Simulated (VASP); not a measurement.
# Rh4CO in VASP: single point with PBEsol

Aim: the single point of Rh4CO with PBEsol.

All numbers are computed with VASP 6.6.1; they aren't measurements. Logs are shortened: lines on timing, memory, paths and dates and some standing lists are left out, and cuts for length are marked.

### 1 The cell of the first run

The cell holds a slab with vacuum, 6 atoms: a = 2.673 Å, b = 2.673 Å, c = 25.820 Å, α = 90.00°, β = 90.00°, γ = 90.00°.

### 2 Single point, PBEsol

INCAR

```
PREC = Accurate
ENCUT = 520
EDIFF = 1E-6
ISMEAR = 0
SIGMA = 0.1
LREAL = False
LASPH = True
NELM = 120
ALGO = Normal
ISIF = 2
LWAVE = False
LCHARG = False
LDIPOL = True
IDIPOL = 3
DIPOL = 0.5 0.5 0.499
GGA = PS
NBANDS = 48
GGA_COMPAT = False
NELMDL = -8
```

KPOINTS

```
Automatic mesh
0
Gamma
  11 11 1
```

POSCAR

```
Rh4CO
1.0
    2.6728587967      0.0000000000      0.0000000000
    0.0000000000      2.6728587967      0.0000000000
    0.0000000000      0.0000000000     25.8199897408
Rh C O
4 1 1
Direct
    0.5000000000      0.5000000000      0.3292022996
    0.0000000000      0.0000000000      0.4024012668
    0.5000000000      0.5000000000      0.4734764374
    0.0000000000      0.0000000000      0.5521398556
    0.5000000000      0.5000000000      0.5957375381
    0.5000000000      0.5000000000      0.6413736728
```

Potentials or basis: VASP PAW PBE potentials, release 64 (Rh_sv_GW, C, O).

Started as:

```console
$ cat potpaw_PBE.64/Rh_sv_GW/POTCAR potpaw_PBE.64/C/POTCAR potpaw_PBE.64/O/POTCAR > POTCAR
$ mpirun -np 1 vasp_std > vasp.out
```

OUTCAR:

```text
PREC = Accurate
   ENCUT = 520
   EDIFF = 1E-6
   ISMEAR = 0
   LREAL = False
   LASPH = True
   NELM = 120
   ISIF = 2
   GGA = PS
   NELMDL = -8

 ion  position               nearest neighbor table
   1  0.500  0.500  0.329-
   2  0.000  0.000  0.402-   3 2.63   3 2.63   3 2.63   3 2.63
   3  0.500  0.500  0.473-   2 2.63   2 2.63   2 2.63   2 2.63
   4  0.000  0.000  0.552-   5 2.20   5 2.20   5 2.20   5 2.20
   5  0.500  0.500  0.596-   6 1.18   4 2.20   4 2.20   4 2.20   4 2.20
   6  0.500  0.500  0.641-   5 1.18

  LATTYP: Found a simple tetragonal cell.
 ALAT       =     2.6728587967
 C/A-ratio  =     9.6600650108

  Lattice vectors:

 A1 = (   2.6728587967,   0.0000000000,   0.0000000000)
 A2 = (   0.0000000000,   2.6728587967,   0.0000000000)
 A3 = (   0.0000000000,   0.0000000000,  25.8199897408)

Analysis of symmetry for initial positions (statically):
=====================================================================
 Subroutine PRICEL returns:
 Original cell was already a primitive cell.

 Routine SETGRP: Setting up the symmetry group for a
 simple tetragonal supercell.

 Subroutine GETGRP returns: Found  8 space group operations
 (whereof  8 operations were pure point group operations)
 out of a pool of 16 trial point group operations.

The static configuration has the point symmetry C_4v.

Analysis of symmetry for dynamics (positions and initial velocities):
=====================================================================
 Subroutine PRICEL returns:
 Original cell was already a primitive cell.

 Routine SETGRP: Setting up the symmetry group for a
 simple tetragonal supercell.

 Subroutine GETGRP returns: Found  8 space group operations
 (whereof  8 operations were pure point group operations)
 out of a pool of 16 trial point group operations.

The dynamic configuration has the point symmetry C_4v.

 Subroutine INISYM returns: Found  8 space group operations
 (whereof  8 operations are pure point group operations),
 and found     1 'primitive' translations

----------------------------------------------------------------------------------------

                                     Primitive cell

  volume of cell :     184.4625

  direct lattice vectors                    reciprocal lattice vectors
     2.672858797  0.000000000  0.000000000     0.374131249  0.000000000  0.000000000
     0.000000000  2.672858797  0.000000000     0.000000000  0.374131249  0.000000000
     0.000000000  0.000000000 25.819989741     0.000000000  0.000000000  0.038729682

  length of vectors
     2.672858797  2.672858797 25.819989741     0.374131249  0.374131249  0.038729682

  position of ions in fractional coordinates (direct lattice)
     0.500000000  0.500000000  0.329202300
     0.000000000  0.000000000  0.402401267
     0.500000000  0.500000000  0.473476437
     0.000000000  0.000000000  0.552139856
     0.500000000  0.500000000  0.595737538
     0.500000000  0.500000000  0.641373673

  ion indices of the primitive-cell ions
   primitive index   ion index
                 1           1
                 2           2
                 3           3
                 4           4
                 5           5
                 6           6

----------------------------------------------------------------------------------------

 KPOINTS: Automatic mesh

Automatic generation of k-mesh.
 Grid dimensions read from file:
 generate k-points for:   11   11    1

 Generating k-lattice:

  Cartesian coordinates                     Fractional coordinates (reciprocal lattice)
     0.034011932  0.000000000  0.000000000     0.090909091  0.000000000  0.000000000
     0.000000000  0.034011932  0.000000000     0.000000000  0.090909091  0.000000000
     0.000000000  0.000000000  0.038729682     0.000000000  0.000000000  1.000000000

  Length of vectors
     0.034011932  0.034011932  0.038729682

  Shift w.r.t. Gamma in fractional coordinates (k-lattice)
     0.000000000  0.000000000  0.000000000

 Subroutine IBZKPT returns following result:
 ===========================================

 Found     21 irreducible k-points:

 Following reciprocal coordinates:
            Coordinates               Weight
  0.000000  0.000000  0.000000      1.000000
  0.090909  0.000000  0.000000      4.000000
  0.181818  0.000000  0.000000      4.000000
  0.272727  0.000000  0.000000      4.000000
  0.363636  0.000000  0.000000      4.000000
  0.454545  0.000000  0.000000      4.000000
[... 13 lines left out ...]
  0.454545  0.363636  0.000000      8.000000
  0.454545  0.454545  0.000000      4.000000
   k-points           NKPTS =     21   k-points in BZ     NKDIM =     21   number of bands    NBANDS=     48
   number of dos      NEDOS =    301   number of ions     NIONS =      6
   total plane-waves  NPLWV =  76800
   dimension x,y,z NGX =    20 NGY =   20 NGZ =  192
   dimension x,y,z NGXF=    40 NGYF=   40 NGZF=  384
   ions per type =               4   1   1
   NGX,Y,Z   is equivalent  to a cutoff of  12.44, 12.44, 12.36 a.u.
   NGXF,Y,Z  is equivalent  to a cutoff of  24.88, 24.88, 24.72 a.u.
 SYSTEM =  unknown system
   PREC   = accura    normal or accurate (medium, high low for compatibility)
   ISTART =      0    job   : 0-new  1-cont  2-samecut
   ICHARG =      2    charge: 1-file 2-atom 10-const
   ISPIN  =      1    spin polarized calculation?
   LNONCOLLINEAR =      F non collinear calculations
   LSORBIT =      F    spin-orbit coupling
   LASPH  =      T    aspherical Exc in radial PAW
   ENCUT  =  520.0 eV  38.22 Ry    6.18 a.u.   4.97  4.97 48.01*2*pi/ulx,y,z
   NELM   =    120;   NELMIN=  2; NELMDL= -8     # of ELM steps
   EDIFF  = 0.1E-05   stopping-criterion for ELM
   LREAL  =      F    real-space projection
   EDIFFG = 0.1E-04   stopping-criterion for IOM
   NSW    =      0    number of steps for IOM
   IBRION =     -1    ionic relax: 0-MD 1-quasi-New 2-CG
   NFREE  =      0    steps in history (QN), initial steepest desc. (CG)
   ISIF   =      2    stress and relaxation
   ISYM   =      2    0-nonsym 1-usesym 2-fastsym
   POTIM  = 0.5000    time-step for ionic-motion
   TEBEG  =    0.0;   TEEND  =   0.0 temperature during run
   PSTRESS=    0.0 pullay stress
   NELECT =      78.0000    total number of electrons
   NUPDOWN=      -1.0000    fix difference up-down
   EMIN   =  10.00;   EMAX   =-10.00  energy-range for DOS
   EFERMI =   0.00;   METHOD = LEGACY
   ISMEAR =     0;   SIGMA  =   0.10  broadening in eV -4-tet -1-fermi 0-gaus
   EFERMI_NEDOS =   21; number of points for ismear=-14 and -15
   IALGO  =     38    algorithm
   IMIX   =      4    mixing-type and parameters
     AMIX     =   0.40;   BMIX     =  1.00
     AMIX_MAG =   1.60;   BMIX_MAG =  1.00
  volume/ion in A,a.u.               =      30.74       207.47
  Fermi-wavevector in a.u.,A,eV,Ry     =   1.228769  2.322037 20.543081  1.509874
  Thomas-Fermi vector in A             =   2.363682
   LORBIT       =      0    0 simple, 1 ext, 2 COOP (PROOUT), +10 PAW based schemes
   GGA     = PS    functional components
   LHFCALC =     F    Hartree Fock is set to
   AEXX    =    0.0000 exact exchange contribution
   IVDW    =     0    specifies the selected vdW correction
   LEPSILON=     F    determine dielectric tensor
   LRPA    =     F    only Hartree local field effects (RPA)
 non-spin polarized calculation
 Gauss-broadening in eV      SIGMA  =   0.10
  energy-cutoff  :      520.00
  volume of cell :      184.46
 maximum number of plane-waves:      5001
 NGX is ok and might be reduce to    20
   NGX =  9   NGY =  9   NGZ = 97

 dipolmoment           0.000000      0.000000     -0.057490 electrons x Angstroem

 number of electron      77.9999968 magnetization

 dipolmoment           0.000000      0.000000      0.094198 electrons x Angstroem

 Free energy of the ion-electron system (eV)
  ---------------------------------------------------
  ext. energy  EPLUGINS =         0.00000000
  ---------------------------------------------------
  free energy    TOTEN  =       -43.48734525 eV

  energy without entropy =      -43.46289810  energy(sigma->0) =      -43.47512167

 E-fermi :  -0.3753     XC(G=0):  -5.8364

 val. band max:       -0.3783300432   @ k =   0.4545   0.4545   0.0000
 cond. band min:      -0.3322215482   @ k =   0.4545   0.3636   0.0000
 fundamental gap:      0.0461084950
 Fermi energy:        -0.3752908290

 k-point     1 :       0.0000    0.0000    0.0000
  band No.  band energies     occupation
      1     -79.3477      2.00000
      2     -79.0822      2.00000
      3     -79.0177      2.00000
      4     -78.5232      2.00000
      5     -47.3851      2.00000
      6     -47.0518      2.00000
[... 40 lines left out ...]
     47       4.5514      0.00000
     48       4.7574      0.00000

 k-point     2 :       0.0909    0.0000    0.0000
  band No.  band energies     occupation
      1     -79.3436      2.00000
      2     -79.0787      2.00000
      3     -79.0151      2.00000
      4     -78.5201      2.00000
      5     -47.3783      2.00000
      6     -47.1055      2.00000
[... 40 lines left out ...]
     47       4.6942      0.00000
     48       4.9538      0.00000

 k-point     3 :       0.1818    0.0000    0.0000
  band No.  band energies     occupation
      1     -79.3325      2.00000
      2     -79.0694      2.00000
      3     -79.0084      2.00000
      4     -78.5117      2.00000
      5     -47.3637      2.00000
      6     -47.2142      2.00000
[... 907 lines left out ...]
     47       8.1072      0.00000
     48       8.4553      0.00000

 k-point    21 :       0.4545    0.4545    0.0000
  band No.  band energies     occupation
      1     -79.2565      2.00000
      2     -78.9993      2.00000
      3     -78.9455      2.00000
      4     -78.4449      2.00000
      5     -47.4562      2.00000
      6     -47.4560      2.00000
[... 40 lines left out ...]
     47       8.1869      0.00000
     48       8.5455      0.00000

------------------------ aborting loop because EDIFF is reached ----------------------------------------

 vacuum level on the upper side and lower side of the slab       (xc-potential included)         1.128        -1.473

  FORCE on cell =-STRESS in cart. coord.  units (eV):
  Direction    XX          YY          ZZ          XY          YZ          ZX
  --------------------------------------------------------------------------------------
  -------------------------------------------------------------------------------------
  Total       -1.7721982     -1.7721982     -1.2032013      0.0000000      0.0000000      0.0000000
  in kB      -15.3926986    -15.3926986    -10.4505891      0.0000000      0.0000000      0.0000000
  external PRESSURE =     -13.7453288 kB  Pullay stress =       0.0000000 kB

 VOLUME and BASIS-vectors are now :
 -----------------------------------------------------------------------------
  energy-cutoff  :      520.00
  volume of cell :      184.46
      direct lattice vectors                 reciprocal lattice vectors
     2.672858797  0.000000000  0.000000000     0.374131249  0.000000000  0.000000000
     0.000000000  2.672858797  0.000000000     0.000000000  0.374131249  0.000000000
     0.000000000  0.000000000 25.819989741     0.000000000  0.000000000  0.038729682

 POSITION                                       TOTAL-FORCE (eV/Angst)
 -----------------------------------------------------------------------------------
      1.33643      1.33643      8.50000        -0.000000      0.000000      0.590700
      0.00000      0.00000     10.39000        -0.000000     -0.000000     -0.591292
      1.33643      1.33643     12.22516        -0.000000      0.000000     -0.007679
      0.00000      0.00000     14.25625        -0.000000      0.000000     -0.002816
      1.33643      1.33643     15.38194        -0.000000      0.000000     -0.767991
      1.33643      1.33643     16.56026         0.000000      0.000000      0.779078
 -----------------------------------------------------------------------------------
    total drift:                                0.000000      0.000000      0.000012

  FREE ENERGIE OF THE ION-ELECTRON SYSTEM (eV)
  ---------------------------------------------------
  free  energy   TOTEN  =       -43.4873452509 eV

  energy  without entropy=      -43.4628980977  energy(sigma->0) =      -43.47512167

 vacuum level on the upper side and lower side of the slab         6.948         4.445
```

It took 21 min on 1 thread of Intel Xeon Platinum 8488C (Sapphire Rapids), shared host; peak memory 0.37 GiB.

Results:

```
Free energy            : -43.4873 eV
Largest force          : 0.779 eV/Å
Band gap on the k mesh : zero (bands 39 and 40 overlap by 1.56 eV)
```

Forces on the atoms (eV/Å):
```
Rh   0.000  0.000  0.591
Rh   0.000  0.000 -0.591
Rh   0.000  0.000 -0.008
Rh   0.000  0.000 -0.003
C    0.000  0.000 -0.768
O    0.000  0.000  0.779
```

Levels at points of the mesh, in eV from the Fermi level:
| k point | band 35 | band 36 | band 37 | band 38 | band 39 | band 40 | band 41 | band 42 | band 43 | band 44 |
| --- | --- | --- | --- | --- | --- | --- | --- | --- | --- | --- |
| (0.00, 0.00, 0.00) | -1.32 | -0.89 | -0.58 | -0.58 | -0.54 | -0.40 | 0.14 | 0.59 | 0.59 | 0.61 |

Caveat: the PAW data sets were made with another functional, which shifts forces and pressure a little.

The gap in the log of VASP goes by the Fermi energy; the results here count the filled bands.